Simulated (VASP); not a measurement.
# MnSe: input slips in a relaxation and what they do

Aim: see how common mistakes in a VASP relaxation show up, on MnSe. The starting structure is a measured crystal structure from the Crystallography Open Database. The first relaxation on each setting starts from this cell expanded by 3 % in volume.

Main program and level: VASP 6.6.1; Kohn-Sham DFT with plane waves and PAW; PBEsol.

The database entry behind the starting cell differs from later determinations by our own check (about 0.4 % short), so it need not match the best structure at ambient conditions.

### Step 1. The structure

It takes space group Fm-3m (No. 225, cubic). Conventional cell: a = 5.440 Å, b = 5.440 Å, c = 5.440 Å, α = 90.00°, β = 90.00°, γ = 90.00°. Se has 6 Mn at 2.72 Å nearest. Mn has 6 Se at 2.72 Å nearest. Farther neighbours and most contacts between anions are not listed.

Structure file:

```xyz
4
Lattice="0.0000 2.7200 2.7200 2.7200 0.0000 2.7200 5.4400 5.4400 0.0000" Properties=species:S:1:pos:R:3 pbc="T T T"
Se    2.7200    2.7200    2.7200
Se    5.4400    5.4400    2.7200
Mn    0.0000    0.0000    0.0000
Mn    2.7200    2.7200    0.0000
```

### Step 2. Reference relaxation

This run starts from the cell of an earlier relaxation, which isn't shown; the restart sets up the plane waves anew.

INCAR reads:

```
SYSTEM = MnSe
PREC = Accurate
ENCUT = 450
EDIFF = 1E-06
NELM = 100
ISMEAR = 0
SIGMA = 0.03
LREAL = .FALSE.
ALGO = Normal
GGA = PS
NBANDS = 27
ISPIN = 2
MAGMOM = 0 0 4 -4
LMAXMIX = 4
LORBIT = 11
LWAVE = .FALSE.
LCHARG = .FALSE.
KPAR = 4
IBRION = 2
NSW = 50
ISIF = 3
EDIFFG = -0.006
```

POSCAR reads:

```
MnSe
1.0
    0.0000000000      2.6532555482      2.6532555482
    2.6532555482      0.0000000000      2.6532555482
    5.2890067412      5.2890067412      0.0175043551
Se Mn
2 2
Direct
    0.5000000000      0.5000000000      0.2500000000
    0.5000000000      0.5000000000      0.7500000000
    0.0000000000      0.0000000000      0.0000000000
    0.0000000000      0.0000000000      0.5000000000
```

KPOINTS reads:

```
Automatic mesh
0
Gamma
8 8 8
0 0 0
```

PAW data sets: Se and Mn_pv (PBE family, release 64).

The run is started by

```
> mpirun -np 4 vasp_std
```

The program printed:

```text
[banner, memory and clock lines left out]
running    4 mpi-ranks, on    1 nodes
 distrk:  each k-point on    1 cores,    4 groups
 distr:  one band on    1 cores,    1 groups

 POSCAR found type information on POSCAR SeMn
 POSCAR found :  2 types and       4 ions
|                                                                             |
|               ----> ADVICE to this user running VASP <----                  |
|                                                                             |
|     You enforced a specific xc type in the INCAR file but a different       |
|     [... a line on the potential file left out ...]
|     I HOPE YOU KNOW WHAT YOU ARE DOING!                                     |
|                                                                             |

 LDA part: xc-table for (Slater+PW92), standard interpolation
 POSCAR, INCAR and KPOINTS ok, starting setup
 FFT: planning ... GRIDC
 FFT: planning ... GRID_SOFT
 FFT: planning ... GRID
 WAVECAR not read
 entering main loop
       N       E                     dE             d eps       ncg     rms          rms(c)
DAV:   1     0.339864114929E+03    0.33986E+03   -0.19494E+04  7700   0.135E+03
DAV:   2    -0.526613225875E+01   -0.34513E+03   -0.33411E+03  7127   0.386E+02
DAV:   3    -0.294569180633E+02   -0.24191E+02   -0.23683E+02  8105   0.106E+02
DAV:   4    -0.300895930779E+02   -0.63268E+00   -0.63046E+00  8040   0.165E+01
DAV:   5    -0.300975642914E+02   -0.79712E-02   -0.79694E-02  7992   0.220E+00    0.138E+01
DAV:   6    -0.284327241179E+02    0.16648E+01   -0.18727E+01  8115   0.412E+01    0.130E+01
DAV:   7    -0.282801753920E+02    0.15255E+00   -0.25604E+00  7407   0.173E+01    0.710E+00
DAV:   8    -0.282858877680E+02   -0.57124E-02   -0.17471E-01  8458   0.281E+00    0.381E+00
DAV:   9    -0.282720693345E+02    0.13818E-01   -0.35480E-02  8119   0.203E+00    0.402E-01
DAV:  10    -0.282746743000E+02   -0.26050E-02   -0.10451E-02  7884   0.806E-01    0.166E-01
DAV:  11    -0.282749299699E+02   -0.25567E-03   -0.81153E-04  7539   0.179E-01    0.882E-02
DAV:  12    -0.282749621428E+02   -0.32173E-04   -0.31398E-04  8142   0.874E-02    0.548E-02
DAV:  13    -0.282749677486E+02   -0.56058E-05   -0.20597E-05  7885   0.305E-02    0.289E-02
DAV:  14    -0.282749695013E+02   -0.17526E-05   -0.45445E-06  7509   0.228E-02    0.998E-03
DAV:  15    -0.282749699756E+02   -0.47436E-06   -0.13135E-06  5219   0.957E-03
   1 F= -.28274970E+02 E0= -.28274970E+02  d E =-.282750E+02  mag=     0.0000
 curvature:   0.00 expect dE= 0.000E+00 dE for cont linesearch  0.000E+00
 trial: gam= 0.00000 g(F)=  0.615E-59 g(S)=  0.345E-03 ort = 0.000E+00 (trialstep = 0.100E+01)
 search vector abs. value=  0.345E-03
 bond charge predicted
       N       E                     dE             d eps       ncg     rms          rms(c)
DAV:   1    -0.282819476183E+02   -0.69781E-02   -0.11719E-01  7401   0.399E+00    0.785E-01
DAV:   2    -0.282756786029E+02    0.62690E-02   -0.38942E-02  7431   0.241E+00    0.717E-01
DAV:   3    -0.282753688898E+02    0.30971E-03   -0.15802E-03  7428   0.467E-01    0.130E-01
DAV:   4    -0.282751512755E+02    0.21761E-03   -0.84677E-04  8368   0.207E-01    0.803E-02
DAV:   5    -0.282751038995E+02    0.47376E-04   -0.24411E-04  7679   0.131E-01    0.454E-02
DAV:   6    -0.282750981903E+02    0.57092E-05   -0.18781E-05  7561   0.289E-02    0.126E-02
DAV:   7    -0.282750986581E+02   -0.46776E-06   -0.40061E-06  6421   0.171E-02
   2 F= -.28275099E+02 E0= -.28275099E+02  d E =-.128682E-03  mag=    -0.0000
 trial-energy change:   -0.000129  1 .order   -0.000155   -0.000345    0.000034
 step:   0.8591(harm=  0.9100)  dis= 0.00000  next Energy=   -28.275101 (dE=-0.131E-03)
 reached required accuracy - stopping structural energy minimisation
```

It took 2.1 min on 4 MPI ranks of AMD EPYC 7R43, shared host; peak memory 1.3 GiB.

Lines that name or quote the potential files are left out of all logs, and their timing lines are given in words.

Parts of OUTCAR (step 2):

```text
ion  position               nearest neighbor table
   1  0.500  0.500  0.250-   3 2.65   4 2.65   3 2.65   4 2.65   3 2.65   4 2.65
   2  0.500  0.500  0.750-   3 2.65   4 2.65   3 2.65   4 2.65   4 2.65   3 2.65
   3  0.000  0.000  0.000-   1 2.65   2 2.65   1 2.65   2 2.65   2 2.65   1 2.65
   4  0.000  0.000  0.500-   1 2.65   2 2.65   1 2.65   2 2.65   1 2.65   2 2.65

  LATTYP: Found a trigonal (rhomboedric) cell.
 ALAT       =     6.4705456502
 COS(alpha) =     0.8318579450

 Subroutine GETGRP returns: Found 12 space group operations
 (whereof 12 operations were pure point group operations)

The static configuration has the point symmetry D_3d.

 Found     65 irreducible k-points:

   k-points           NKPTS =     65   k-points in BZ     NKDIM =     65   number of bands    NBANDS=     27

   dimension x,y,z NGX =    28 NGY =   28 NGZ =   54
   dimension x,y,z NGXF=    56 NGYF=   56 NGZF=  108

   ENCUT  =  450.0 eV  33.07 Ry    5.75 a.u.   6.49  6.49 12.94*2*pi/ulx,y,z

   NELECT =      38.0000    total number of electrons

 k-points in reciprocal lattice and weights: Automatic mesh
   0.00000000  0.00000000  0.00000000       0.002
   0.12500000  0.00000000 -0.00000000       0.012
   0.25000000  0.00000000 -0.00000000       0.012
   0.37500000  0.00000000 -0.00000000       0.012
   0.50000000  0.00000000 -0.00000000       0.006
   0.12500000  0.12500000 -0.00000000       0.012
   0.25000000  0.12500000 -0.00000000       0.023
   0.37500000  0.12500000 -0.00000000       0.023
   0.50000000  0.12500000 -0.00000000       0.023
[...]
0.00000000  0.00000000  0.50000000       0.002
   0.50000000  0.00000000  0.50000000       0.006

 average (electrostatic) potential at core
       1 -52.1786       2 -52.1786       3 -68.4718       4 -68.4718

 E-fermi :   6.4363

 spin component 1
 k-point     1 :       0.0000    0.0000    0.0000
  band No.  band energies     occupation
    ...
     15       4.8248      1.00000
     16       4.8248      1.00000
     17       5.0294      1.00000
     18       5.0294      1.00000
     19       5.0815      1.00000
     20       7.0337      0.00000
     21       7.0337      0.00000
     22       7.1447      0.00000
     23       8.4784      0.00000
     24       8.8640      0.00000
    ...

 k-point     2 :       0.1250    0.0000   -0.0000
  band No.  band energies     occupation
    ...
     15       3.8749      1.00000
     16       4.2438      1.00000
     17       4.2825      1.00000
     18       5.5548      1.00000
     19       5.6673      1.00000
     20       6.9772      0.00000
     21       7.2142      0.00000
     22       7.2355      0.00000
     23       8.1749      0.00000
     24       8.3037      0.00000
    ...

 k-point     3 :       0.2500    0.0000   -0.0000
  band No.  band energies     occupation
    ...
     15       3.4137      1.00000
     16       3.8620      1.00000
     17       3.9680      1.00000
     18       5.6524      1.00000
     19       5.8001      1.00000
     20       6.7966      0.00000
     21       7.3702      0.00000
     22       7.4746      0.00000
     23       8.0643      0.00000
     24       8.1885      0.00000
    ...

 k-point     4 :       0.3750    0.0000   -0.0000
  band No.  band energies     occupation
    ...
     15       3.3301      1.00000
     16       3.7829      1.00000
     17       3.8012      1.00000
     18       5.2911      1.00000
     19       5.6318      1.00000
     20       6.6907      0.00000
     21       7.5082      0.00000
     22       7.5308      0.00000
     23       8.1926      0.00000
     24       8.6571      0.00000
    ...

 k-point     5 :       0.5000    0.0000   -0.0000
  band No.  band energies     occupation
    ...
     15       3.1612      1.00000
     16       3.6125      1.00000
     17       3.7750      1.00000
     18       5.0971      1.00000
     19       5.5357      1.00000
     20       6.6103      0.00000
     21       7.5034      0.00000
     22       7.5812      0.00000
     23       7.6841      0.00000
     24       8.9853      0.00000
    ...

 k-point     6 :       0.1250    0.1250   -0.0000
  band No.  band energies     occupation
    ...
     15       3.5253      1.00000
     16       4.6868      1.00000
     17       4.8201      1.00000
     18       4.9389      1.00000
     19       5.2839      1.00000
     20       7.0130      0.00000
     21       7.1989      0.00000
     22       7.2206      0.00000
     23       7.8799      0.00000
     24       8.7650      0.00000
    ...

  Total        0.0098386      0.0098386      0.0098386      0.0024439     -0.0024439     -0.0024439
  in kB        0.2127813      0.2127813      0.2127813      0.0528556     -0.0528556     -0.0528556
  external PRESSURE =       0.2127813 kB  Pullay stress =       0.0000000 kB

  energy-cutoff  :      450.00
  volume of cell :       74.08
      direct lattice vectors                 reciprocal lattice vectors
     0.000000000  2.650022242  2.650022242    -0.188982170  0.188373154  0.188982170
     2.650022242  0.000000000  2.650022242     0.188373154 -0.188982170  0.188982170
     5.283019373  5.283019373  0.017025111     0.094795593  0.094795593 -0.094795593

 POSITION                                       TOTAL-FORCE (eV/Angst)
 -----------------------------------------------------------------------------------
      2.64577      2.64577      2.65428        -0.000000      0.000000      0.000000
      5.28728      5.28728      2.66279        -0.000000      0.000000      0.000000
      5.28302      5.28302      0.01703         0.000000     -0.000000     -0.000000
      2.64151      2.64151      0.00851         0.000000      0.000000     -0.000000
 -----------------------------------------------------------------------------------
    total drift:                                0.000000      0.000000      0.000000

  FREE ENERGIE OF THE ION-ELECTRON SYSTEM (eV)
  ---------------------------------------------------
  free  energy   TOTEN  =       -28.2750986581 eV

  energy  without entropy=      -28.2750986581  energy(sigma->0) =      -28.27509866

 reached required accuracy - stopping structural energy minimisation

 total charge
# of ion       s       p       d       tot
------------------------------------------
    1        1.447   2.416   0.043   3.906
    2        1.447   2.416   0.043   3.906
    3        0.231   6.177   4.989  11.397
    4        0.231   6.177   4.989  11.397
--------------------------------------------------
tot          3.356  17.186  10.064  30.606

 magnetization (x)
# of ion       s       p       d       tot
------------------------------------------
    1        0.000   0.000   0.000   0.000
    2        0.000   0.000   0.000   0.000
    3        0.017   0.016   4.046   4.079
    4       -0.017  -0.016  -4.046  -4.079
--------------------------------------------------
tot          0.000   0.000   0.000   0.000

[... 1 further part left out ...]
```

CONTCAR:

```
MnSe
   1.00000000000000
     0.0000000000000273    2.6500222423140354    2.6500222423139808
     2.6500222423140354    0.0000000000000273    2.6500222423139808
     5.2830193730444099    5.2830193730444099    0.0170251114838363
  Se              Mn
     2     2
Direct
     0.5000000000000000    0.5000000000000000    0.2500000000000000
     0.5000000000000000    0.5000000000000000    0.7500000000000000
     0.0000000000000000    0.0000000000000000    1.0000000000000000
     0.0000000000000000    0.0000000000000000    0.5000000000000000
```

The PAW data sets were made with PBE, which is usual practice but a small mismatch for other functionals. The run keeps the 12 symmetry operations of its start, so it cannot find a distortion of lower symmetry.

The reference relaxation ends at 18.520 Å³ an atom.

### Step 3. Relaxation with a smearing far too wide

A slip made on purpose: a smearing far too wide. Against step 2 the input has SIGMA = 2 (also changed: NELM).

INCAR: that of step 2 with these lines changed.

```diff
@@ -4,5 +4,5 @@
 EDIFF = 1E-06
-NELM = 100
+NELM = 60
 ISMEAR = 0
-SIGMA = 0.03
+SIGMA = 2
 LREAL = .FALSE.
```

POSCAR reads:

```
MnSe
1.0
    0.0000000000      2.7469324446      2.7469324446
    2.7469324446      0.0000000000      2.7469324446
    5.4938648892      5.4938648892      0.0000000000
Se Mn
2 2
Direct
    0.5000000000      0.5000000000      0.2500000000
    0.5000000000      0.5000000000      0.7500000000
    0.0000000000      0.0000000000      0.0000000000
    0.0000000000      0.0000000000      0.5000000000
```

KPOINTS is that of step 2.

The run is started by

```
> mpirun -np 4 vasp_std
```

The program printed:

```text
[banner, memory and clock lines left out]
running    4 mpi-ranks, on    1 nodes
[...]
[... a notice as in an earlier step ...]

 LDA part: xc-table for (Slater+PW92), standard interpolation
 POSCAR, INCAR and KPOINTS ok, starting setup
[...]
entering main loop
       N       E                     dE             d eps       ncg     rms          rms(c)
DAV:   1     0.326380433286E+03    0.32638E+03   -0.19404E+04  7892   0.131E+03
DAV:   2    -0.792518147684E+01   -0.33431E+03   -0.32292E+03  7156   0.375E+02
DAV:   3    -0.323896001311E+02   -0.24464E+02   -0.23662E+02  8409   0.102E+02
DAV:   4    -0.330962252320E+02   -0.70663E+00   -0.69719E+00  7892   0.163E+01
[...]
DAV:  21    -0.311805345625E+02   -0.24487E-05   -0.11951E-04  7639   0.452E-02    0.198E-03
DAV:  22    -0.311805349272E+02   -0.36470E-06   -0.11499E-05  6423   0.146E-02    0.235E-03
DAV:  23    -0.311805350518E+02   -0.12465E-06   -0.48226E-07  3843   0.601E-03
   1 F= -.31180535E+02 E0= -.25907073E+02  d E =-.311805E+02  mag=     0.0000
[...]
DAV:  16    -0.320270370672E+02    0.15344E-06   -0.60909E-06  6340   0.179E-02
   2 F= -.32027037E+02 E0= -.27170437E+02  d E =-.846502E+00  mag=    -0.0000
 trial-energy change:   -0.846502  1 .order   -0.701930   -1.479589    0.075729
 step:   0.9684(harm=  0.9513)  dis= 0.00000  next Energy=   -32.028230 (dE=-0.848E+00)
[...]
N       E                     dE             d eps       ncg     rms          rms(c)
DAV:   1    -0.320760076305E+02   -0.48970E-01   -0.62896E-01  7416   0.876E+00    0.190E+00
DAV:   2    -0.320746944736E+02    0.13132E-02   -0.54389E-01  7463   0.770E+00    0.152E+00
DAV:   3    -0.320295158344E+02    0.45179E-01   -0.13502E-01  7445   0.394E+00    0.288E-01
DAV:   4    -0.320287600250E+02    0.75581E-03   -0.13125E-02  7050   0.459E-01    0.155E-01
DAV:   5    -0.320284291039E+02    0.33092E-03   -0.12505E-03  7989   0.319E-01    0.560E-02
DAV:   6    -0.320284160889E+02    0.13015E-04   -0.16475E-04  7473   0.116E-01    0.169E-02
DAV:   7    -0.320284158501E+02    0.23879E-06   -0.12870E-05  7455   0.399E-02    0.741E-03
DAV:   8    -0.320284156285E+02    0.22159E-06   -0.17046E-06  4908   0.134E-02
   3 F= -.32028416E+02 E0= -.27150474E+02  d E =-.847881E+00  mag=     0.0000
[...]
reached required accuracy - stopping structural energy minimisation
```

It took 5.5 min on 4 MPI ranks; peak memory 1.4 GiB; 22 min of CPU time.

(Part 1 of 2 ends here.)

[Lines on the potential files, build, host, timing and source positions are cut from VASP's logs without a mark.]

[Logs are printed without paths, hosts, clocks, repeated set-up lines and the standing remarks that a program may print on its own settings, such as how far it seeks lower states.]

[Hosts, paths, dates, database ids (printed as entryN), source tags and the programs' standing remarks are cut or masked in the printed files.]
